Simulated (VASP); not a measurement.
# Cs3Bi2Br9 (P-3m1) in VASP: single point with PBE

Aim: the single point of Cs3Bi2Br9 with PBE.

All numbers are computed with VASP 6.6.1; they aren't measurements. Logs are shortened: lines on timing, memory, paths and dates and some standing lists are left out, and cuts for length are marked.

## Step 1: Starting point

Symmetry: P-3m1, No. 164, trigonal system. Conventional cell: a = 8.014 Å, b = 8.014 Å, c = 9.945 Å, α = 90.00°, β = 90.00°, γ = 120.00°. Cs (site symmetry 3m) is surrounded by 12 Br at 3.97 to 4.07 Å. Cs (site symmetry -3m) is surrounded by 12 Br at 4.01 to 4.08 Å. Bi (site symmetry 3m) is surrounded by 6 Br at 2.74 to 2.98 Å. Br (site symmetry m) has 1 Bi at 2.74 Å as nearest neighbours. Br (site symmetry 2/m) is surrounded by 2 Bi at 2.98 Å.

The cell is a database's computed one.

## Step 2: Single point, PBE

Input file INCAR:

```
PREC = Accurate
ENCUT = 520
EDIFF = 1E-6
ISMEAR = 0
SIGMA = 0.1
LREAL = False
LASPH = True
NELM = 100
ALGO = Fast
ISIF = 2
LWAVE = False
LCHARG = True
GGA = PE
LELF = True
LVHAR = True
NBANDS = 73
```

Input file KPOINTS:

```
Automatic mesh
0
Gamma
  3 3 2
```

Input file POSCAR:

```
Cs3Bi2Br9
1.0
    8.0140280000      0.0000000000      0.0000000000
   -4.0070140000      6.9403510000      0.0000000000
    0.0000000000      0.0000000000      9.9448000000
Cs Bi Br
3 2 9
Direct
    0.3333330000      0.6666670000      0.3372330000
    0.6666670000      0.3333330000      0.6627680000
    0.0000000000      0.0000000000      0.0000000000
    0.3333330000      0.6666670000      0.8104530000
    0.6666670000      0.3333330000      0.1895470000
    0.1669260000      0.3338520000      0.6624070000
    0.6661480000      0.8330740000      0.6624070000
    0.1669260000      0.8330740000      0.6624070000
    0.8330740000      0.6661480000      0.3375930000
    0.8330740000      0.1669260000      0.3375930000
    0.5000000000      0.5000000000      0.0000000000
    0.5000000000      0.0000000000      0.0000000000
    0.0000000000      0.5000000000      0.0000000000
    0.3338520000      0.1669260000      0.3375930000
```

Potentials or basis: VASP PAW PBE potentials, release 64 (Cs_sv, Bi_d, Br).

Started as:

```
$ cat potpaw_PBE.64/Cs_sv/POTCAR potpaw_PBE.64/Bi_d/POTCAR potpaw_PBE.64/Br/POTCAR > POTCAR
$ mpirun -np 1 vasp_std > vasp.out
```

OUTCAR:

```text
PREC = Accurate
   ENCUT = 520
   EDIFF = 1E-6
   ISMEAR = 0
   LREAL = False
   LASPH = True
   NELM = 100
   ISIF = 2
   GGA = PE

 ion  position               nearest neighbor table
   1  0.333  0.667  0.337-
   2  0.667  0.333  0.663-
   3  0.000  0.000  0.000-
   4  0.333  0.667  0.810-   8 2.74   6 2.74   7 2.74  12 2.98  13 2.98  11 2.98
   5  0.667  0.333  0.190-  10 2.74   9 2.74  14 2.74  12 2.98  13 2.98  11 2.98
   6  0.167  0.334  0.662-   4 2.74
   7  0.666  0.833  0.662-   4 2.74
   8  0.167  0.833  0.662-   4 2.74
   9  0.833  0.666  0.338-   5 2.74
  10  0.833  0.167  0.338-   5 2.74
  11  0.500  0.500  0.000-   4 2.98   5 2.98
  12  0.500  0.000  0.000-   4 2.98   5 2.98
  13  0.000  0.500  0.000-   4 2.98   5 2.98
  14  0.334  0.167  0.338-   5 2.74

  LATTYP: Found a hexagonal cell.
 ALAT       =     8.0140280000
 C/A-ratio  =     1.2409240397

  Lattice vectors:

 A1 = (   8.0140280000,   0.0000000000,   0.0000000000)
 A2 = (  -4.0070140000,   6.9403510000,   0.0000000000)
 A3 = (   0.0000000000,   0.0000000000,   9.9448000000)

Analysis of symmetry for initial positions (statically):
=====================================================================
 Subroutine PRICEL returns:
 Original cell was already a primitive cell.

 Routine SETGRP: Setting up the symmetry group for a
 hexagonal supercell.

 Subroutine GETGRP returns: Found 12 space group operations
 (whereof 12 operations were pure point group operations)
 out of a pool of 24 trial point group operations.

The static configuration has the point symmetry D_3d.

Analysis of symmetry for dynamics (positions and initial velocities):
=====================================================================
 Subroutine PRICEL returns:
 Original cell was already a primitive cell.

 Routine SETGRP: Setting up the symmetry group for a
 hexagonal supercell.

 Subroutine GETGRP returns: Found 12 space group operations
 (whereof 12 operations were pure point group operations)
 out of a pool of 24 trial point group operations.

The dynamic configuration has the point symmetry D_3d.

 Subroutine INISYM returns: Found 12 space group operations
 (whereof 12 operations are pure point group operations),
 and found     1 'primitive' translations

----------------------------------------------------------------------------------------

                                     Primitive cell

  volume of cell :     553.1314

  direct lattice vectors                    reciprocal lattice vectors
     8.014028000  0.000000000  0.000000000     0.124781196  0.072042466  0.000000000
    -4.007014000  6.940351000  0.000000000     0.000000000  0.144084932  0.000000000
     0.000000000  0.000000000  9.944800000     0.000000000  0.000000000  0.100555064

  length of vectors
     8.014028000  8.014027277  9.944800000     0.144084919  0.144084932  0.100555064

  position of ions in fractional coordinates (direct lattice)
     0.333333000  0.666667000  0.337233000
     0.666667000  0.333333000  0.662768000
     0.000000000  0.000000000  0.000000000
     0.333333000  0.666667000  0.810453000
     0.666667000  0.333333000  0.189547000
     0.166926000  0.333852000  0.662407000
     0.666148000  0.833074000  0.662407000
     0.166926000  0.833074000  0.662407000
     0.833074000  0.666148000  0.337593000
     0.833074000  0.166926000  0.337593000
     0.500000000  0.500000000  0.000000000
     0.500000000  0.000000000  0.000000000
     0.000000000  0.500000000  0.000000000
     0.333852000  0.166926000  0.337593000

  ion indices of the primitive-cell ions
   primitive index   ion index
                 1           1
                 2           2
                 3           3
                 4           4
                 5           5
                 6           6
                 7           7
                 8           8
                 9           9
                10          10
                11          11
                12          12
                13          13
                14          14

----------------------------------------------------------------------------------------

 KPOINTS: Automatic mesh

Automatic generation of k-mesh.
 Grid dimensions read from file:
 generate k-points for:    3    3    2

 Generating k-lattice:

  Cartesian coordinates                     Fractional coordinates (reciprocal lattice)
     0.041593732  0.024014155  0.000000000     0.333333333  0.000000000  0.000000000
     0.000000000  0.048028311  0.000000000     0.000000000  0.333333333  0.000000000
     0.000000000  0.000000000  0.050277532     0.000000000  0.000000000  0.500000000

  Length of vectors
     0.048028306  0.048028311  0.050277532

  Shift w.r.t. Gamma in fractional coordinates (k-lattice)
     0.000000000  0.000000000  0.000000000

 Subroutine IBZKPT returns following result:
 ===========================================

 Found      6 irreducible k-points:

 Following reciprocal coordinates:
            Coordinates               Weight
  0.000000  0.000000  0.000000      1.000000
  0.333333  0.000000  0.000000      6.000000
  0.333333  0.333333  0.000000      2.000000
  0.000000  0.000000  0.500000      1.000000
  0.333333  0.000000  0.500000      6.000000
  0.333333  0.333333  0.500000      2.000000
   k-points           NKPTS =      6   k-points in BZ     NKDIM =      6   number of bands    NBANDS=     73
   number of dos      NEDOS =    301   number of ions     NIONS =     14
   total plane-waves  NPLWV = 288000
   dimension x,y,z NGX =    60 NGY =   60 NGZ =   80
   dimension x,y,z NGXF=   120 NGYF=  120 NGZF=  160
   ions per type =               3   2   9
   NGX,Y,Z   is equivalent  to a cutoff of  12.45, 12.45, 13.37 a.u.
   NGXF,Y,Z  is equivalent  to a cutoff of  24.89, 24.89, 26.75 a.u.
 SYSTEM =  unknown system
   PREC   = accura    normal or accurate (medium, high low for compatibility)
   ISTART =      0    job   : 0-new  1-cont  2-samecut
   ICHARG =      2    charge: 1-file 2-atom 10-const
   ISPIN  =      1    spin polarized calculation?
   LNONCOLLINEAR =      F non collinear calculations
   LSORBIT =      F    spin-orbit coupling
   LASPH  =      T    aspherical Exc in radial PAW
   ENCUT  =  520.0 eV  38.22 Ry    6.18 a.u.  14.90 14.90 18.49*2*pi/ulx,y,z
   NELM   =    100;   NELMIN=  2; NELMDL= -5     # of ELM steps
   EDIFF  = 0.1E-05   stopping-criterion for ELM
   LREAL  =      F    real-space projection
   EDIFFG = 0.1E-04   stopping-criterion for IOM
   NSW    =      0    number of steps for IOM
   IBRION =     -1    ionic relax: 0-MD 1-quasi-New 2-CG
   NFREE  =      0    steps in history (QN), initial steepest desc. (CG)
   ISIF   =      2    stress and relaxation
   ISYM   =      2    0-nonsym 1-usesym 2-fastsym
   POTIM  = 0.5000    time-step for ionic-motion
   TEBEG  =    0.0;   TEEND  =   0.0 temperature during run
   PSTRESS=    0.0 pullay stress
   NELECT =     120.0000    total number of electrons
   NUPDOWN=      -1.0000    fix difference up-down
   EMIN   =  10.00;   EMAX   =-10.00  energy-range for DOS
   EFERMI =   0.00;   METHOD = LEGACY
   ISMEAR =     0;   SIGMA  =   0.10  broadening in eV -4-tet -1-fermi 0-gaus
   EFERMI_NEDOS =   21; number of points for ismear=-14 and -15
   IALGO  =     68    algorithm
   IMIX   =      4    mixing-type and parameters
     AMIX     =   0.40;   BMIX     =  1.00
     AMIX_MAG =   1.60;   BMIX_MAG =  1.00
  volume/ion in A,a.u.               =      39.51       266.62
  Fermi-wavevector in a.u.,A,eV,Ry     =   0.983692  1.858908 13.165676  0.967650
  Thomas-Fermi vector in A             =   2.114869
   LORBIT       =      0    0 simple, 1 ext, 2 COOP (PROOUT), +10 PAW based schemes
   GGA     = PE    functional components
   LHFCALC =     F    Hartree Fock is set to
   AEXX    =    0.0000 exact exchange contribution
   IVDW    =     0    specifies the selected vdW correction
   LEPSILON=     F    determine dielectric tensor
   LRPA    =     F    only Hartree local field effects (RPA)
 non-spin polarized calculation
 RMM-DIIS sequential band-by-band and
 Gauss-broadening in eV      SIGMA  =   0.10
  energy-cutoff  :      520.00
  volume of cell :      553.13
 maximum number of plane-waves:     14934
 NGX is ok and might be reduce to    60
   NGX = 29   NGY = 29   NGZ = 37

 number of electron     119.9999993 magnetization

 Free energy of the ion-electron system (eV)
  ---------------------------------------------------
  ext. energy  EPLUGINS =         0.00000000
  ---------------------------------------------------
  free energy    TOTEN  =       -42.83045349 eV

  energy without entropy =      -42.83045349  energy(sigma->0) =      -42.83045349

 E-fermi :   0.6013     XC(G=0):  -7.7496

 val. band max:        0.1408373359   @ k =   0.0000   0.0000   0.0000
 cond. band min:       2.6879569093   @ k =   0.0000   0.0000   0.0000
 fundamental gap:      2.5471195735
 Fermi energy:         0.6012985908

 k-point     1 :       0.0000    0.0000    0.0000
  band No.  band energies     occupation
      1     -22.2231      2.00000
      2     -22.2231      2.00000
      3     -22.2206      2.00000
      4     -22.2206      2.00000
      5     -22.1865      2.00000
      6     -22.1865      2.00000
[... 64 lines left out ...]
     71       6.1618      0.00000
     72       6.2535      0.00000

 k-point     2 :       0.3333    0.0000    0.0000
  band No.  band energies     occupation
      1     -22.2231      2.00000
      2     -22.2225      2.00000
      3     -22.2211      2.00000
      4     -22.2206      2.00000
      5     -22.1866      2.00000
      6     -22.1865      2.00000
[... 64 lines left out ...]
     71       6.5684      0.00000
     72       6.7424      0.00000

 k-point     3 :       0.3333    0.3333    0.0000
  band No.  band energies     occupation
      1     -22.2231      2.00000
      2     -22.2218      2.00000
      3     -22.2218      2.00000
      4     -22.2206      2.00000
      5     -22.1866      2.00000
      6     -22.1865      2.00000
[... 64 lines left out ...]
     71       6.6465      0.00000
     72       6.6716      0.00000

 k-point     4 :       0.0000    0.0000    0.5000
  band No.  band energies     occupation
      1     -22.2231      2.00000
      2     -22.2231      2.00000
      3     -22.2206      2.00000
      4     -22.2206      2.00000
      5     -22.1866      2.00000
      6     -22.1866      2.00000
[... 64 lines left out ...]
     71       6.0369      0.00000
     72       6.0407      0.00000

 k-point     5 :       0.3333    0.0000    0.5000
  band No.  band energies     occupation
      1     -22.2231      2.00000
      2     -22.2225      2.00000
      3     -22.2211      2.00000
      4     -22.2206      2.00000
      5     -22.1866      2.00000
      6     -22.1865      2.00000
[... 64 lines left out ...]
     71       6.4349      0.00000
     72       6.4796      0.00000

 k-point     6 :       0.3333    0.3333    0.5000
  band No.  band energies     occupation
      1     -22.2231      2.00000
      2     -22.2218      2.00000
      3     -22.2218      2.00000
      4     -22.2206      2.00000
      5     -22.1866      2.00000
      6     -22.1865      2.00000
[... 64 lines left out ...]
     71       6.7108      0.00000
     72       6.8550      0.00000
 [bands above 72 left out]

------------------------ aborting loop because EDIFF is reached ----------------------------------------

  FORCE on cell =-STRESS in cart. coord.  units (eV):
  Direction    XX          YY          ZZ          XY          YZ          ZX
  --------------------------------------------------------------------------------------
  -------------------------------------------------------------------------------------
  Total        3.2286316      3.2286308      2.9964238      0.0000000      0.0000000      0.0000000
  in kB        9.3519188      9.3519166      8.6793155      0.0000000      0.0000000      0.0000000
  external PRESSURE =       9.1277170 kB  Pullay stress =       0.0000000 kB

 VOLUME and BASIS-vectors are now :
 -----------------------------------------------------------------------------
  energy-cutoff  :      520.00
  volume of cell :      553.13
      direct lattice vectors                 reciprocal lattice vectors
     8.014028000  0.000000000  0.000000000     0.124781196  0.072042466  0.000000000
    -4.007014000  6.940351000  0.000000000     0.000000000  0.144084932  0.000000000
     0.000000000  0.000000000  9.944800000     0.000000000  0.000000000  0.100555064

 POSITION                                       TOTAL-FORCE (eV/Angst)
 -----------------------------------------------------------------------------------
     -0.00000      4.62690      3.35371         0.000000      0.000000      0.000709
      4.00702      2.31345      6.59110         0.000000     -0.000000     -0.000709
      0.00000      0.00000      0.00000         0.000000      0.000000     -0.000000
     -0.00000      4.62690      8.05979         0.000000      0.000000      0.096705
      4.00702      2.31345      1.88501         0.000000     -0.000000     -0.096705
     -0.00000      2.31705      6.58751         0.000000     -0.110481     -0.063648
      2.00039      5.78183      6.58751         0.095679      0.055240     -0.063648
     -2.00039      5.78183      6.58751        -0.095679      0.055240     -0.063648
      4.00701      4.62330      3.35729         0.000000      0.110481      0.063648
      6.00740      1.15853      3.35729         0.095679     -0.055240      0.063648
      2.00351      3.47018      0.00000         0.000000      0.000000     -0.000000
      4.00701      0.00000      0.00000         0.000000      0.000000     -0.000000
     -2.00351      3.47018      0.00000         0.000000      0.000000     -0.000000
      2.00662      1.15853      3.35729        -0.095679     -0.055240      0.063648
 -----------------------------------------------------------------------------------
    total drift:                                0.000000     -0.000000     -0.005178

  FREE ENERGIE OF THE ION-ELECTRON SYSTEM (eV)
  ---------------------------------------------------
  free  energy   TOTEN  =       -42.8304534892 eV

  energy  without entropy=      -42.8304534892  energy(sigma->0) =      -42.83045349
```

It took 8.9 min on 1 thread of Intel Xeon Platinum 8559C (Emerald Rapids), shared host; peak memory 0.66 GiB.

Results:

| Item | Value |
| --- | --- |
| Free energy | -42.8305 eV |
| Pressure | 0.9 GPa |
| Largest force | 0.128 eV/Å |
| Band gap on the k mesh | 2.55 eV, direct |

Forces in eV/Å, atoms in the order of the input:
```
Cs   0.000  0.000  0.001
Cs   0.000  0.000 -0.001
Cs   0.000  0.000  0.000
Bi   0.000  0.000  0.097
Bi   0.000  0.000 -0.097
Br   0.000 -0.110 -0.064
Br   0.096  0.055 -0.064
Br  -0.096  0.055 -0.064
Br   0.000  0.110  0.064
Br   0.096 -0.055  0.064
Br   0.000  0.000  0.000
Br   0.000  0.000  0.000
Br   0.000  0.000  0.000
Br  -0.096 -0.055  0.064
```

Levels at points of the mesh, in eV from the valence-band top:
| k point | band 57 | band 58 | band 59 | band 60 | band 61 | band 62 | band 63 | band 64 |
| --- | --- | --- | --- | --- | --- | --- | --- | --- |
| (0.00, 0.00, 0.00) | -0.64 | -0.63 | -0.58 | 0.00 | 2.55 | 3.23 | 3.23 | 4.39 |
| (0.00, 0.00, 0.50) | -0.48 | -0.45 | -0.45 | -0.45 | 2.78 | 2.78 | 2.78 | 4.29 |

Caveat: spin-orbit coupling is left out, which as a rule narrows the gap of such compounds by several tenths of an eV; an odd mesh through Γ misses points on the zone boundary, where band edges often lie.

## Step 3: Against experiment

Step 2. The gap isn't set beside the measured one, since this odd mesh misses points on the zone boundary.
